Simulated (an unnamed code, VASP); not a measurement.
# C126N: VASP beside the unnamed code

Aim: how closely do two programs agree when they are given the same cell, functional and k mesh? The cell is taken from a series of runs on this material, whose earlier steps may have relaxed, scaled, displaced or heated it; both programs get it as it stands.

Main program and level: unnamed code; plane waves, with VASP 6.6.1 beside it; r2SCAN.

## 1. The structure

The cell holds 127 atoms: 126 C and 1 N. Cell: a = 10.070 Å, b = 10.070 Å, c = 10.070 Å, α = 60.0°, β = 60.0°, γ = 60.0°. It derives from C (C (Fd-3m)). Nearest the centre at fractional (0.406, 0.406, 0.406): N127 at 0.91 Å, C12 at 1.92 Å, C36 at 1.93 Å, C42 at 1.93 Å, C43 at 2.04 Å, C49 at 2.04 Å, C73 at 2.04 Å, C13 at 2.61 Å. The cell carries charge −1.

## 2. The unnamed code: single point, r2SCAN

The unnamed code runs on its default PAW (the set named soft_2) files.

With cell and atoms fixed, the geometry can't cause a difference; cores, projectors, grids and the points listed under the comparison can.

Contents of input.yaml:

```yaml
crystal:
  lattice:
    - [0.0, 7.12053982, 7.12053982]
    - [7.12053982, 0.0, 7.12053982]
    - [7.12053982, 7.12053982, 0.0]
  atoms:
    - { symbol: C, position: [0.124994119, 0.124856081, 0.124809057] }
    - { symbol: C, position: [0.187531544, 0.187391571, 0.187348559] }
    - { symbol: C, position: [0.124817426, 0.124678597, 0.374995098] }
    - { symbol: C, position: [0.187261297, 0.187124052, 0.437322403] }
    - { symbol: C, position: [0.125080958, 0.124944385, 0.624840574] }
    - { symbol: C, position: [0.187991188, 0.187856282, 0.687083277] }
    - { symbol: C, position: [0.125219044, 0.125080816, 0.874772667] }
    - { symbol: C, position: [0.187726312, 0.187588714, 0.937325997] }
    - { symbol: C, position: [0.1248096, 0.375049479, 0.124627196] }
    - { symbol: C, position: [0.18726688, 0.437360643, 0.187083985] }
    - { symbol: C, position: [0.123948899, 0.374790887, 0.374743691] }
    - { symbol: C, position: [0.191088089, 0.434485046, 0.434433614] }
    - { symbol: C, position: [0.127930974, 0.374441609, 0.62327922] }
    - { symbol: C, position: [0.190693481, 0.437164018, 0.685826313] }
    - { symbol: C, position: [0.124470547, 0.375169211, 0.875025944] }
    - { symbol: C, position: [0.187732909, 0.43752649, 0.937291697] }
    - { symbol: C, position: [0.125088247, 0.624879234, 0.124902118] }
    - { symbol: C, position: [0.187999373, 0.687120319, 0.18781141] }
    - { symbol: C, position: [0.127927978, 0.623343043, 0.374381749] }
    - { symbol: C, position: [0.190705062, 0.685875543, 0.437103331] }
    - { symbol: C, position: [0.126277387, 0.624406603, 0.624353824] }
    - { symbol: C, position: [0.188133103, 0.687236682, 0.687193918] }
    - { symbol: C, position: [0.125175279, 0.624958311, 0.874764155] }
    - { symbol: C, position: [0.187696619, 0.687462837, 0.937500965] }
    - { symbol: C, position: [0.125208566, 0.874834283, 0.125026391] }
    - { symbol: C, position: [0.18772276, 0.937378335, 0.187541221] }
    - { symbol: C, position: [0.124469547, 0.875088002, 0.375111588] }
    - { symbol: C, position: [0.187737383, 0.937340202, 0.437477415] }
    - { symbol: C, position: [0.125175182, 0.874813952, 0.624906999] }
    - { symbol: C, position: [0.187698801, 0.937542604, 0.687419579] }
[... 12 lines left out ...]
    - { symbol: "N", position: [0.369299258, 0.369163328, 0.369107562] }
[... 76 lines left out ...]
    - { symbol: C, position: [0.87508569, 0.874945008, 0.125007168] }
    - { symbol: C, position: [0.937683116, 0.937544303, 0.187528348] }
    - { symbol: C, position: [0.875234412, 0.87509862, 0.374907055] }
    - { symbol: C, position: [0.937735719, 0.937599456, 0.437459803] }
    - { symbol: C, position: [0.875111858, 0.874976934, 0.624850981] }
    - { symbol: C, position: [0.937690013, 0.93754926, 0.68742589] }
    - { symbol: C, position: [0.875076738, 0.874937974, 0.87489542] }
    - { symbol: C, position: [0.937668386, 0.937528164, 0.937487486] }
total_charge: -1
basis:
  ecutwfc: 500
  xc_grid: 2
hamiltonian:
  xc: r2scan
kpoints:
  mp_grid: { grid: [1, 1, 1], shift: [0.25, 0.25, 0.25] }
magnetization:
  spin_polarized: true
  initial_magnetization: 2
  spin_locking: { lock_magnetization: hard }
scf:
  occupations: { method: fermi_dirac, width: 0.01 }
  max_iter: 120
output:
  forces: true
  efg: {}
  eigenvalues: true
checkpoint:
  read: "../relax.run"
```

Command:

```console
$ dft run input.yaml --threads 2 --pin off --max-ram 4710MiB --backend cpu --events-out ev --progress --plain --runs-dir out
```

The log of the run:

```text
Warning: the atoms were moved onto the symmetric positions of the space group found under crystal.symmetry.tolerance 1.0e-5 (fractional; no operation is sought that the atoms, as they stand in a round, miss by more than twice it, and no atom is moved by as much as it), and the run uses the moved positions. Before a round's move an operation carried an atom to 7.06e-5 Å from where it should land, the largest such dist [...]
[...]
atom 120  C  V_zz =    +0.140467   η = 0.3125   by run symmetry: allowed
            electrostatic potential = -418.689285 V   contact ρ = 863.994192 e/Å³   contact ρ_s (e/Å³): all electrons +0.002137, valence +0.002960
  atom 121  C  V_zz =    +0.185087   η = 0.1194   by run symmetry: allowed
            electrostatic potential = -418.703025 V   contact ρ = 863.991216 e/Å³   contact ρ_s (e/Å³): all electrons -0.002038, valence -0.002238
  atom 122  C  V_zz =    -0.082496   η = 0.4243   by run symmetry: allowed
            electrostatic potential = -418.692494 V   contact ρ = 864.010287 e/Å³   contact ρ_s (e/Å³): all electrons +0.001280, valence +0.001115
  atom 123  C  V_zz =    +0.252948   η = 0.1034   by run symmetry: allowed
            electrostatic potential = -418.872964 V   contact ρ = 864.062105 e/Å³   contact ρ_s (e/Å³): all electrons +0.005953, valence +0.020894
  atom 124  C  V_zz =    +0.188745   η = 0.2585   by run symmetry: allowed
            electrostatic potential = -418.771921 V   contact ρ = 863.999584 e/Å³   contact ρ_s (e/Å³): all electrons -0.003165, valence -0.002823
  atom 125  C  V_zz =    +0.140364   η = 0.4419   by run symmetry: allowed
            electrostatic potential = -418.741940 V   contact ρ = 863.994760 e/Å³   contact ρ_s (e/Å³): all electrons -0.003507, valence -0.003926
  atom 126  C  V_zz =    +0.201749   η = 0.0009   by run symmetry: allowed
            electrostatic potential = -418.711814 V   contact ρ = 863.994979 e/Å³   contact ρ_s (e/Å³): all electrons +0.000224, valence +0.001757
  atom 127  C  V_zz =    +0.136724   η = 0.0003   by run symmetry: allowed
            electrostatic potential = -418.668816 V   contact ρ = 863.993889 e/Å³   contact ρ_s (e/Å³): all electrons -0.001778, valence -0.001987
--- Band table (eV) ---
  k-point 0 ↑: bands = ["-9.4861", "-8.6243", "-8.1891", "-7.9441", "-7.9439", "-7.8165", "-7.6446", "-7.6444", "-7.3277", "-7.3275", "-7.3018", "-6.7722", "-6.5446", "-6.4473", "-6.4471", "-5.8911", "-5.8910", "-5.7981", "-5.2082", "-4.7949", "-4.7947", "-4.7634", "-4.7633", "-4.7538", "-4.4677", "-4.4607", "-4.4605", "-4.3165", "-4.0456", "-3.9672", "-3.9670", "-3.9325", "-3.9324", "-3.9125", "-3.7362", "-3.6983",  [...]
  k-point 0 ↓: bands = ["-9.4760", "-8.6121", "-8.1821", "-7.9313", "-7.9312", "-7.8129", "-7.6334", "-7.6332", "-7.3060", "-7.3058", "-7.2904", "-6.7555", "-6.5220", "-6.4295", "-6.4293", "-5.8741", "-5.8740", "-5.7586", "-5.2007", "-4.7773", "-4.7772", "-4.7504", "-4.7502", "-4.7451", "-4.4609", "-4.4442", "-4.4440", "-4.2938", "-4.0324", "-3.9512", "-3.9510", "-3.9104", "-3.9103", "-3.8998", "-3.7302", "-3.6823",  [...]
```

Run time: 4.5 min. Hardware: 2 threads of Arm Neoverse N1, shared host; peak memory 3.7 GiB.

## 3. VASP: single point, r2SCAN

The same cell, functional, mesh and smearing now go to VASP, with its own data sets.

Lines of VASP's logs that name or quote its potential files are left out.

Contents of INCAR:

```
SYSTEM = C126N
PREC = Accurate
ENCUT = 580
EDIFF = 1E-06
NELM = 200
ISMEAR = -1
SIGMA = 0.01
LREAL = Auto
ALGO = Normal
METAGGA = R2SCAN
LASPH = .TRUE.
NELECT = 510
NBANDS = 352
ISPIN = 2
MAGMOM = 0 -0 0 -0 0 -0 0 -0 0 -0 0 0 0 -0.01 0.02 -0 0 -0 0 -0.01 0.01 -0 0 -0 0 -0 0.02 -0 0 -0 0 -0 0 -0 0 0 0 -0.01 0.02 -0 0 0 0.27 -0.01 0.02 0 0 -0.01 0.27 -0.01 0.01 -0 0 -0 0.02 -0 0.02 0 0 -0 -0 0.01 0 -0 0 -0.01 0.01 -0 0 -0 0 -0.01 0.27 -0.01 0.01 -0 0 -0 0.01 -0 0.01 -0 0 0 0 -0 0 -0 0 -0 0 -0 0 -0 0 -0 0.02 -0 0 -0 0 -0 0.02 -0 0.02 0 0 -0 -0 0.01 0 -0 0 -0 0 -0 0 -0 0 -0 -0 0.01 0 -0 0 -0 -0
LORBIT = 11
LWAVE = .FALSE.
LCHARG = .FALSE.
ISIF = 2
ISYM = 2
NUPDOWN = 2
GGA_COMPAT = .FALSE.
LMIXTAU = .TRUE.
NCORE = 4
```

Contents of POSCAR:

```
C126N
1.0
    0.0000000000      7.1205398235      7.1205398235
    7.1205398235      0.0000000000      7.1205398235
    7.1205398235      7.1205398235      0.0000000000
C N
126 1
Direct
    0.1249956280      0.1248596975      0.1248039315
    0.1875331003      0.1873971698      0.1873414038
[... 1 atom line left out ...]
    0.1872668552      0.1871309247      0.4373122356
[... 1 atom line left out ...]
    0.1879972911      0.1878613606      0.6870718501
[... 3 atom lines left out ...]
    0.1872668552      0.4373680016      0.1870751587
    0.1239508641      0.3747940640      0.3747382979
    0.1910919837      0.4344848182      0.4344290522
    0.1279324256      0.3744368979      0.6232824780
    0.1907024251      0.4371581780      0.6858232443
[... 3 atom lines left out ...]
    0.1879972911      0.6871276161      0.1878055946
    0.1279324256      0.6233382440      0.3743811319
    0.1907024251      0.6858790104      0.4371024120
    0.1262797782      0.6244069977      0.6243512317
    0.1881354835      0.6872426994      0.6871869334
[... 11 atom lines left out ...]
    0.4375039321      0.1871309247      0.1870751587
    0.3749299945      0.1238149336      0.3747382979
    0.4346207487      0.1909560532      0.4344290522
    0.3745728284      0.1277964951      0.6232824780
    0.4372941085      0.1905664946      0.6858232443
[... 2 atom lines left out ...]
    0.3749299945      0.3747940640      0.1237591676
    0.4346207487      0.4344848182      0.1909002872
    0.3722017352      0.3720658047      0.6368285023
    0.4372340491      0.4370981186      0.6875291624
[... 2 atom lines left out ...]
    0.3745728284      0.6233382440      0.1277407291
    0.4372941085      0.6858790104      0.1905107286
    0.3722017352      0.6368842683      0.3720100387
    0.4372340491      0.6875849284      0.4370423526
    0.3753125160      0.6247462336      0.6246904676
[... 2 atom lines left out ...]
    0.4376079267      0.6866428860      0.9386606274
[... 5 atom lines left out ...]
    0.4376079267      0.9387163934      0.6865871200
[... 3 atom lines left out ...]
    0.6872635466      0.1878613606      0.1878055946
    0.6234741745      0.1277964951      0.3743811319
    0.6860149409      0.1905664946      0.4371024120
    0.6245429282      0.1261438477      0.6243512317
    0.6873786299      0.1879995530      0.6871869334
[... 2 atom lines left out ...]
    0.6234741745      0.3744368979      0.1277407291
    0.6860149409      0.4371581780      0.1905107286
    0.6370201988      0.3720658047      0.3720100387
    0.6877208589      0.4370981186      0.4370423526
    0.6248821641      0.3751765855      0.6246904676
[... 2 atom lines left out ...]
    0.6867788165      0.4374719962      0.9386606274
    0.6245429282      0.6244069977      0.1260880817
[... 1 atom line left out ...]
    0.6248821641      0.6247462336      0.3751208195
[... 8 atom lines left out ...]
    0.6867788165      0.9387163934      0.4374162302
[... 17 atom lines left out ...]
    0.9388523239      0.4374719962      0.6865871200
[... 5 atom lines left out ...]
    0.9388523239      0.6866428860      0.4374162302
[... 12 atom lines left out ...]
    0.3692992581      0.3691633276      0.3691075616
```

Contents of KPOINTS:

```
Points of the shifted mesh
1
Reciprocal
 0.2500000000  0.2500000000  0.2500000000 1
```

PAW data sets: C and N (PBE family, release 64).

Command:

```console
$ mpirun -np 16 vasp_std
```

The log of the run:

```text
[banner, memory and clock lines left out]
running   16 mpi-ranks, on    1 nodes
[...]
|                                                                             |
|               ----> ADVICE to this user running VASP <----                  |
|                                                                             |
|     You enforced a specific xc type in the INCAR file but a different       |
|     [... a line on the potential file left out ...]
|     I HOPE YOU KNOW WHAT YOU ARE DOING!                                     |
|                                                                             |

 LDA part: xc-table for (None), standard interpolation
 POSCAR, INCAR and KPOINTS ok, starting setup
[...]
entering main loop
       N       E                     dE             d eps       ncg     rms          rms(c)
DAV:   1     0.164634954024E+04    0.16463E+04   -0.29783E+05  1408   0.160E+03
DAV:   2    -0.121272705371E+04   -0.28591E+04   -0.26996E+04  1696   0.306E+02
DAV:   3    -0.137156240017E+04   -0.15884E+03   -0.15693E+03  1776   0.669E+01
DAV:   4    -0.137464464735E+04   -0.30822E+01   -0.30673E+01  1752   0.921E+00
DAV:   5    -0.137472184392E+04   -0.77197E-01   -0.77020E-01  1760   0.137E+00BRMIX: very serious problems
 the old and the new charge density differ
 old charge density:   509.00000 new  510.00000
    0.416E+01
DAV:   6    -0.129243322136E+04    0.82289E+02   -0.32841E+01  1592   0.102E+01    0.303E+01
DAV:   7    -0.118535632084E+04    0.10708E+03   -0.95603E+00  1656   0.712E+00    0.807E+00
DAV:   8    -0.122399051980E+04   -0.38634E+02   -0.27271E+01  1568   0.940E+00    0.637E+00
DAV:   9    -0.122293768905E+04    0.10528E+01   -0.10480E+00  1680   0.221E+00    0.600E+00
[...]
DAV:  19    -0.122657309221E+04   -0.48258E-04   -0.18613E-05  1640   0.892E-03    0.890E-03
DAV:  20    -0.122657309114E+04    0.10657E-05   -0.64943E-07  1008   0.179E-03    0.380E-03
DAV:  21    -0.122657309038E+04    0.76210E-06   -0.15453E-07   920   0.878E-04
   1 F= -.12265731E+04 E0= -.12265731E+04  d E =-.198142E-13  mag=     2.0000
```

Parts of OUTCAR (step 3):

```text
 magnetization (x)
# of ion       s       p       d       tot
------------------------------------------
    1        0.000   0.004   0.000   0.005
    2       -0.000  -0.001   0.000  -0.001
    3        0.000   0.004   0.000   0.004
    4       -0.000  -0.000   0.000  -0.001
    5        0.000   0.001   0.000   0.001
    6       -0.000  -0.001   0.000  -0.001
[...]
125        0.000   0.001   0.000   0.001
  126       -0.000  -0.000   0.000  -0.000
  127       -0.002  -0.000   0.000  -0.002
--------------------------------------------------
tot          0.166   1.155   0.000   1.322
```

The run ends at a pressure of 4.18 GPa, with forces up to 0.038 eV/Å.

## 4. Comparison

Known differences besides the potentials themselves: VASP starts from the moments at which the unnamed code ended; VASP keeps PBE cores, the unnamed code makes them for the functional; the cutoff is 500 eV in the unnamed code and 580 eV in VASP (PREC = Accurate, projectors in real space); site moments are counted in spheres of each program's own size. Total energies have different zeros and are not compared.

The two programs side by side:

```csv
quantity,unnamed code,VASP,difference
"total moment, fixed by the input (μB)",2.00,2.00,0.00
moment on C49 (μB),0.27,0.36,-0.09
moment on C43 (μB),0.27,0.36,-0.09
moment on C73 (μB),0.27,0.36,-0.09
```

The largest component of a force difference here is 36 meV/Å. The cell carries a charge of -1 e against a uniform background, so its pressure also hangs on how the neutralising background is counted, and in a defect's cell a gap may be the spacing between its levels.

## 5. Results

```json
{
  "difference in moment on C49 (single point, r2SCAN)": "-0.090 μB"
}
```

**Reading.** The difference in moment on C49 is -0.090 μB (single point, r2SCAN). Such differences can come from data sets, numerical settings and the points named under the comparisons, not from the functional's error against experiment.

[Lines on the potential files, build, host, timing and source positions are cut from VASP's logs without a mark.]

[Logs are printed without paths, hosts, clocks, repeated set-up lines and the standing remarks that a program may print on its own settings, such as how far it seeks lower states.]

[Hosts, paths, dates, database ids (printed as entryN), source tags and the programs' standing remarks are cut or masked in the printed files.]

[VASP runs that did not converge can be left out without a line of their own.]
